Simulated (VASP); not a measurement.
# Li32O15 (a cell with a defect) in VASP: single point with PBEsol

Aim: the single point of Li32O15 (a cell with a defect) with PBEsol.

Program: VASP 6.6.1. These are calculated values, not measurements. Logs are shortened: lines on timing, memory, paths and dates and some standing lists are left out, and cuts for length are marked.

**1. The cell of the first run**

The cell holds a defect, 47 atoms: a = 7.933 Å, b = 7.933 Å, c = 7.933 Å, α = 109.47°, β = 109.47°, γ = 109.47°.

**2. Single point, PBEsol**

The input, INCAR:

```
SYSTEM = Li32O15
PREC = Accurate ; ENCUT = 520
EDIFF = 1E-7 ; ISMEAR = -1
SIGMA = 0.01 ; LREAL = Auto
LASPH = .TRUE. ; NELM = 80
ALGO = Normal ; ISIF = 2
LWAVE = .FALSE. ; LCHARG = .TRUE.
GGA = PS ; LELF = .TRUE.
LVHAR = .TRUE. ; NBANDS = 122
NELECT = 184.0
```

The input, KPOINTS:

```
regular mesh
0
G
  3 3 3
  0 0 0
```

The input, POSCAR:

```
Li32O15
1.0
   -4.5799670881      4.5799670881      4.5799670881
    4.5799670881     -4.5799670881      4.5799670881
    4.5799670881      4.5799670881     -4.5799670881
Li O
32 15
Direct
   -0.0028553007     -0.0060678919      0.2501248995
   -0.0026593681      0.2498835790     -0.0055330684
    0.0027463100      0.4967354607      0.7529471713
    0.0028518835      0.7526012884      0.4972296454
    0.2114774206     -0.0387752360     -0.0383759713
    0.2441899970      0.2496527887      0.7474025504
    0.2530438931      0.5056080289      0.5058774103
    0.2442770026      0.7469184606      0.2502616046
    0.4998833840     -0.0060694987      0.7473246523
    0.5000613788      0.2497975558      0.5387604778
    0.4999499311      0.5382852277      0.2501428195
    0.5001305089      0.7470417237     -0.0055643196
    0.7558688233      0.0027883444      0.5059081129
    0.7885947078      0.2497094814      0.2501805424
    0.7557880123      0.5055451191      0.0031021876
    0.7469832906      0.7524153671      0.7530001714
   -0.0028579138      0.0027561109      0.7474459230
    0.0028981915      0.2498474964      0.5060229573
    0.0026905952      0.5055523892      0.2501725089
   -0.0026868924      0.7469943999      0.0032327947
    0.2441799880     -0.0060271365      0.4970708086
    0.2115073473      0.2497265602      0.2501802786
    0.2442183524      0.4967876333     -0.0057107001
    0.2530380542      0.7469359115      0.7474376484
    0.5000052360     -0.0387419100      0.2501639368
    0.5000773919      0.2497991490     -0.0382625976
    0.4998602043      0.5054825399      0.7529249616
    0.5002076205      0.7526312151      0.5060666938
    0.7470297038     -0.0059888056     -0.0057139947
    0.7557884766      0.2496611840      0.7529446233
    0.7885243079      0.5382602867      0.5386560214
    0.7558149580      0.7524900066      0.2501692845
    0.0027027560      0.0011063288      0.0015095699
    0.0000319404      0.2497632399      0.7501703643
   -0.0026622471      0.4984243068      0.4988422785
    0.0000224912      0.7497651503      0.2501889082
    0.2513625787      0.0011078856      0.7528646469
    0.2513671305      0.2497679911      0.4988351455
    0.2513402275      0.4984170714      0.2501723941
    0.2513761665      0.7524458659      0.0015190438
    0.5000362354      0.0011216973      0.4988303886
    0.5000082731      0.4984161404      0.0015124613
    0.5000151555      0.7497687183      0.7501644053
    0.7486951447      0.0010811869      0.2501568333
    0.7486866116      0.2497654700      0.0015168485
    0.7486969143      0.4984331902      0.7475255002
    0.7486655729      0.7470565400      0.4988295391
```

Potentials or basis: VASP PAW PBE potentials, release 64 (Li_sv, O).

Launch:

```console
$ cat potpaw_PBE.64/Li_sv/POTCAR potpaw_PBE.64/O/POTCAR > POTCAR
$ mpirun -np 1 vasp_std > vasp.out
```

OUTCAR:

```text
SYSTEM = Li32O15
   PREC = Accurate
   ENCUT = 520
   EDIFF = 1E-7
   ISMEAR = -1
   LREAL = Auto
   LASPH = .TRUE.
   NELM = 80
   ISIF = 2
   GGA = PS
   NELECT = 184.0

 ion  position               nearest neighbor table
   1  0.997  0.994  0.250-  36 1.94  44 1.99  33 2.01  38 2.01  22 2.17  32 2.21  21 2.26  20 2.26
                            29 2.32  18 2.32
   2  0.997  0.250  0.994-  34 1.94  45 1.99  39 2.01  33 2.01  22 2.17  30 2.21  17 2.26  23 2.26
                            29 2.32  19 2.32
   3  0.003  0.497  0.753-  34 1.94  40 1.99  46 2.01  35 2.01  31 2.17  23 2.21  18 2.26  30 2.26
                            20 2.32  24 2.32
   4  0.003  0.753  0.497-  36 1.94  37 1.99  47 2.01  35 2.01  31 2.17  21 2.21  19 2.26  32 2.26
                            24 2.32  17 2.32
   5  0.211  0.961  0.962-  37 1.89  33 1.89  40 1.89  20 2.17  24 2.17  17 2.17
   6  0.244  0.250  0.747-  34 1.94  38 1.99  37 2.01  42 2.01  26 2.17  18 2.21  17 2.26  23 2.26
                            27 2.32  21 2.32
   7  0.253  0.506  0.506-  43 1.94  35 1.99  39 2.01  38 2.01  22 2.17  24 2.21  27 2.26  28 2.26
                            19 2.32  18 2.32
   8  0.244  0.747  0.250-  36 1.95  39 1.99  41 2.01  40 2.01  25 2.17  19 2.21  21 2.26  20 2.26
                            28 2.32  23 2.32
   9  0.500  0.994  0.747-  43 1.94  41 1.99  37 2.01  45 2.01  26 2.17  28 2.21  24 2.26  29 2.26
                            21 2.32  30 2.32
[... 65 lines left out ...]
  46  0.749  0.498  0.748-  10 1.89  31 1.89  15 1.99  20 1.99  16 2.01   3 2.01  30 2.01  27 2.01

  47  0.749  0.747  0.499-  31 1.89  11 1.89  17 1.99  13 1.99  28 2.01  32 2.01   4 2.01  16 2.01

  LATTYP: Found a body centered cubic cell.
 ALAT       =     9.1599341762

  Lattice vectors:

 A1 = (  -4.5799670881,   4.5799670881,   4.5799670881)
 A2 = (   4.5799670881,  -4.5799670881,   4.5799670881)
 A3 = (   4.5799670881,   4.5799670881,  -4.5799670881)

Analysis of symmetry for initial positions (statically):
=====================================================================
 Subroutine PRICEL returns:
 Original cell was already a primitive cell.

 Routine SETGRP: Setting up the symmetry group for a
 body centered cubic supercell.

 Subroutine GETGRP returns: Found  1 space group operations
 (whereof  1 operations were pure point group operations)
 out of a pool of 48 trial point group operations.

The static configuration has the point symmetry C_1 .

Analysis of symmetry for dynamics (positions and initial velocities):
=====================================================================
 Subroutine PRICEL returns:
 Original cell was already a primitive cell.

 Routine SETGRP: Setting up the symmetry group for a
 body centered cubic supercell.

 Subroutine GETGRP returns: Found  1 space group operations
 (whereof  1 operations were pure point group operations)
 out of a pool of 48 trial point group operations.

The dynamic configuration has the point symmetry C_1 .

 Subroutine INISYM returns: Found  1 space group operations
 (whereof  1 operations are pure point group operations),
 and found     1 'primitive' translations

----------------------------------------------------------------------------------------

                                     Primitive cell

  volume of cell :     384.2794

  direct lattice vectors                    reciprocal lattice vectors
    -4.579967088  4.579967088  4.579967088     0.000000000  0.109171090  0.109171090
     4.579967088 -4.579967088  4.579967088     0.109171090  0.000000000  0.109171090
     4.579967088  4.579967088 -4.579967088     0.109171090  0.109171090  0.000000000

  length of vectors
     7.932735694  7.932735694  7.932735694     0.154391236  0.154391236  0.154391236

  position of ions in fractional coordinates (direct lattice)
     0.997144699  0.993932108  0.250124900
     0.997340632  0.249883579  0.994466932
     0.002746310  0.496735461  0.752947171
     0.002851883  0.752601288  0.497229645
     0.211477421  0.961224764  0.961624029
     0.244189997  0.249652789  0.747402550
[... 39 lines left out ...]
     0.748696914  0.498433190  0.747525500
     0.748665573  0.747056540  0.498829539

  ion indices of the primitive-cell ions
   primitive index   ion index
                 1           1
                 2           2
                 3           3
                 4           4
                 5           5
                 6           6
[... 39 lines left out ...]
                46          46
                47          47

----------------------------------------------------------------------------------------

 KPOINTS: regular mesh

Automatic generation of k-mesh.
 Grid dimensions read from file:
 generate k-points for:    3    3    3

 Generating k-lattice:

  Cartesian coordinates                     Fractional coordinates (reciprocal lattice)
     0.000000000  0.036390363  0.036390363     0.333333333  0.000000000  0.000000000
     0.036390363  0.000000000  0.036390363     0.000000000  0.333333333  0.000000000
     0.036390363  0.036390363  0.000000000     0.000000000  0.000000000  0.333333333

  Length of vectors
     0.051463745  0.051463745  0.051463745

  Shift w.r.t. Gamma in fractional coordinates (k-lattice)
     0.000000000  0.000000000  0.000000000

 Subroutine IBZKPT returns following result:
 ===========================================

 Found     14 irreducible k-points:

 Following reciprocal coordinates:
            Coordinates               Weight
  0.000000  0.000000  0.000000      1.000000
  0.333333  0.000000  0.000000      2.000000
  0.000000  0.333333  0.000000      2.000000
  0.000000  0.000000  0.333333      2.000000
  0.333333  0.000000 -0.333333      2.000000
  0.333333 -0.333333  0.000000      2.000000
  0.000000  0.333333 -0.333333      2.000000
  0.333333  0.333333  0.000000      2.000000
 -0.000000  0.333333  0.333333      2.000000
  0.333333 -0.000000  0.333333      2.000000
 -0.333333 -0.333333 -0.333333      2.000000
 -0.333333  0.333333  0.333333      2.000000
  0.333333 -0.333333  0.333333      2.000000
  0.333333  0.333333 -0.333333      2.000000
   k-points           NKPTS =     14   k-points in BZ     NKDIM =     14   number of bands    NBANDS=    122
   number of dos      NEDOS =    301   number of ions     NIONS =     47
   total plane-waves  NPLWV = 216000
   dimension x,y,z NGX =    60 NGY =   60 NGZ =   60
   dimension x,y,z NGXF=   120 NGYF=  120 NGZF=  120
   ions per type =              32  15
   NGX,Y,Z   is equivalent  to a cutoff of  12.57, 12.57, 12.57 a.u.
   NGXF,Y,Z  is equivalent  to a cutoff of  25.15, 25.15, 25.15 a.u.
 SYSTEM =  Li32O15
   PREC   = accura    normal or accurate (medium, high low for compatibility)
   ISTART =      0    job   : 0-new  1-cont  2-samecut
   ICHARG =      2    charge: 1-file 2-atom 10-const
   ISPIN  =      1    spin polarized calculation?
   LNONCOLLINEAR =      F non collinear calculations
   LSORBIT =      F    spin-orbit coupling
   LASPH  =      T    aspherical Exc in radial PAW
   ENCUT  =  520.0 eV  38.22 Ry    6.18 a.u.  14.75 14.75 14.75*2*pi/ulx,y,z
   NELM   =     80;   NELMIN=  2; NELMDL= -5     # of ELM steps
   EDIFF  = 0.1E-06   stopping-criterion for ELM
   LREAL  =      T    real-space projection
   EDIFFG = 0.1E-05   stopping-criterion for IOM
   NSW    =      0    number of steps for IOM
   IBRION =     -1    ionic relax: 0-MD 1-quasi-New 2-CG
   NFREE  =      0    steps in history (QN), initial steepest desc. (CG)
   ISIF   =      2    stress and relaxation
   ISYM   =      2    0-nonsym 1-usesym 2-fastsym
   POTIM  = 0.5000    time-step for ionic-motion
   TEBEG  =    0.0;   TEEND  =   0.0 temperature during run
   PSTRESS=    0.0 pullay stress
   NELECT =     184.0000    total number of electrons
   NUPDOWN=      -1.0000    fix difference up-down
   EMIN   =  10.00;   EMAX   =-10.00  energy-range for DOS
   EFERMI =   0.00;   METHOD = LEGACY
   ISMEAR =    -1;   SIGMA  =   0.01  broadening in eV -4-tet -1-fermi 0-gaus
   EFERMI_NEDOS =   21; number of points for ismear=-14 and -15
   IALGO  =     38    algorithm
   IMIX   =      4    mixing-type and parameters
     AMIX     =   0.40;   BMIX     =  1.00
     AMIX_MAG =   1.60;   BMIX_MAG =  1.00
  volume/ion in A,a.u.               =       8.18        55.18
  Fermi-wavevector in a.u.,A,eV,Ry     =   1.280752  2.420271 22.317990  1.640326
  Thomas-Fermi vector in A             =   2.413162
   LORBIT       =      0    0 simple, 1 ext, 2 COOP (PROOUT), +10 PAW based schemes
   GGA     = PS    functional components
   LHFCALC =     F    Hartree Fock is set to
   AEXX    =    0.0000 exact exchange contribution
   IVDW    =     0    specifies the selected vdW correction
   LEPSILON=     F    determine dielectric tensor
   LRPA    =     F    only Hartree local field effects (RPA)
 non-spin polarized calculation
  energy-cutoff  :      520.00
  volume of cell :      384.28
 maximum number of plane-waves:     10425
   NGX = 29   NGY = 29   NGZ = 29

 number of electron     184.0000012 magnetization

 Free energy of the ion-electron system (eV)
  ---------------------------------------------------
  ext. energy  EPLUGINS =         0.00000000
  ---------------------------------------------------
  free energy    TOTEN  =      -231.46190102 eV

  energy without entropy =     -231.46190102  energy(sigma->0) =     -231.46190102

 E-fermi :   1.6265     XC(G=0):  -9.7377

 val. band max:        1.2244096266   @ k =   0.0000   0.0000   0.0000
 cond. band min:       3.8590502712   @ k =   0.0000   0.0000   0.0000
 fundamental gap:      2.6346406446
 Fermi energy:         1.6264923839

 k-point     1 :       0.0000    0.0000    0.0000
  band No.  band energies     occupation
      1     -41.0003      2.00000
      2     -40.9586      2.00000
      3     -40.9585      2.00000
      4     -40.9583      2.00000
      5     -40.9468      2.00000
      6     -40.9466      2.00000
[... 1487 lines left out ...]
    103       8.8391      0.00000
    104       8.9297      0.00000
 [bands above 104 left out]

------------------------ aborting loop because EDIFF is reached ----------------------------------------

  FORCE on cell =-STRESS in cart. coord.  units (eV):
  Direction    XX          YY          ZZ          XY          YZ          ZX
  --------------------------------------------------------------------------------------
  -------------------------------------------------------------------------------------
  Total       -5.4398795     -5.4465444     -5.4537762     -0.0053617     -0.0112689     -0.0017853
  in kB      -22.6805093    -22.7082970    -22.7384486     -0.0223545     -0.0469834     -0.0074436
  external PRESSURE =     -22.7090850 kB  Pullay stress =       0.0000000 kB

 VOLUME and BASIS-vectors are now :
 -----------------------------------------------------------------------------
  energy-cutoff  :      520.00
  volume of cell :      384.28
      direct lattice vectors                 reciprocal lattice vectors
    -4.579967088  4.579967088  4.579967088     0.000000000  0.109171090  0.109171090
     4.579967088 -4.579967088  4.579967088     0.109171090  0.000000000  0.109171090
     4.579967088  4.579967088 -4.579967088     0.109171090  0.109171090  0.000000000

 POSITION                                       TOTAL-FORCE (eV/Angst)
 -----------------------------------------------------------------------------------
      1.13085      1.16028      7.97350         0.006456     -0.006276      0.004868
      1.13130      7.97795      1.15762         0.006762      0.003598     -0.007266
      5.71093      1.18602     -1.16086         0.006279     -0.004087      0.006393
      5.71112     -1.15653      1.18266         0.007647      0.006656     -0.004479
      7.83802      0.97039      0.96673         0.053522      0.051619      0.053059
      3.44810      3.39806     -1.16130        -0.006384      0.004311      0.007824
[... 39 lines left out ...]
      2.27744      4.56984      2.28817         0.034464      0.033711     -0.000313
      2.27725      2.29199      4.56574         0.035159     -0.000871      0.036640
 -----------------------------------------------------------------------------------
    total drift:                                0.003517     -0.010122      0.014732

  FREE ENERGIE OF THE ION-ELECTRON SYSTEM (eV)
  ---------------------------------------------------
  free  energy   TOTEN  =      -231.4619010222 eV

  energy  without entropy=     -231.4619010222  energy(sigma->0) =     -231.46190102
```

It took 14 min on 1 thread of Intel Xeon 6975P-C (Granite Rapids), shared host; peak memory 0.73 GiB.

Results:

```
Free energy   : -231.4619 eV
Largest force : 0.093 eV/Å
```

Forces in eV/Å, atoms in the order of the input:
```
Li   0.006 -0.006  0.005
Li   0.007  0.004 -0.007
Li   0.006 -0.004  0.006
Li   0.008  0.007 -0.004
Li   0.054  0.052  0.053
Li  -0.006  0.004  0.008
Li  -0.003 -0.005 -0.007
Li  -0.005  0.004  0.007
Li   0.004 -0.005  0.008
Li  -0.050 -0.054  0.053
Li  -0.055  0.053 -0.052
Li   0.006  0.005 -0.006
Li  -0.005 -0.005 -0.006
Li   0.054 -0.054 -0.051
Li  -0.005 -0.005 -0.004
Li  -0.003  0.006  0.007
Li  -0.009  0.004 -0.006
Li  -0.007 -0.003  0.006
Li  -0.008  0.007 -0.003
Li  -0.006 -0.006  0.004
Li   0.005  0.007  0.005
Li  -0.052  0.052  0.053
Li   0.007  0.006  0.006
Li   0.003 -0.006 -0.006
Li   0.050 -0.053  0.053
Li   0.054  0.052 -0.053
Li  -0.006  0.006 -0.004
Li  -0.004 -0.009  0.004
Li   0.004  0.007  0.004
Li   0.006 -0.006 -0.005
Li  -0.052 -0.053 -0.052
Li   0.007 -0.007 -0.004
O    0.000 -0.036 -0.036
O    0.000  0.005 -0.005
O    0.000  0.035  0.036
O   -0.001  0.004 -0.004
O   -0.035 -0.036  0.000
O    0.035  0.000 -0.035
O    0.035 -0.036  0.001
O   -0.035  0.000 -0.035
O   -0.001  0.035 -0.035
O   -0.001 -0.036  0.036
O   -0.001  0.006 -0.005
O   -0.034  0.034  0.000
O   -0.035 -0.001  0.036
O    0.034  0.034  0.000
O    0.035 -0.001  0.037
```

Levels at points of the mesh, in eV from the Fermi level:
```
           k point  band 89  band 90  band 91  band 92  band 93  band 94  band 95  band 96
(0.00, 0.00, 0.00)    -0.73    -0.40    -0.40    -0.40     2.23     4.64     4.81     4.81
```

Caveat: the cell carries a net charge on a neutralising background, which shifts energy and pressure; the cell is charged against a uniform background, so pressure and absolute levels hang on convention; the cutoff is under 1.25 times the usual one of these potentials, so pressure, stress and relaxed cells hold a basis-set (Pulay) error; the PAW data sets were made with another functional, which shifts forces and pressure a little.
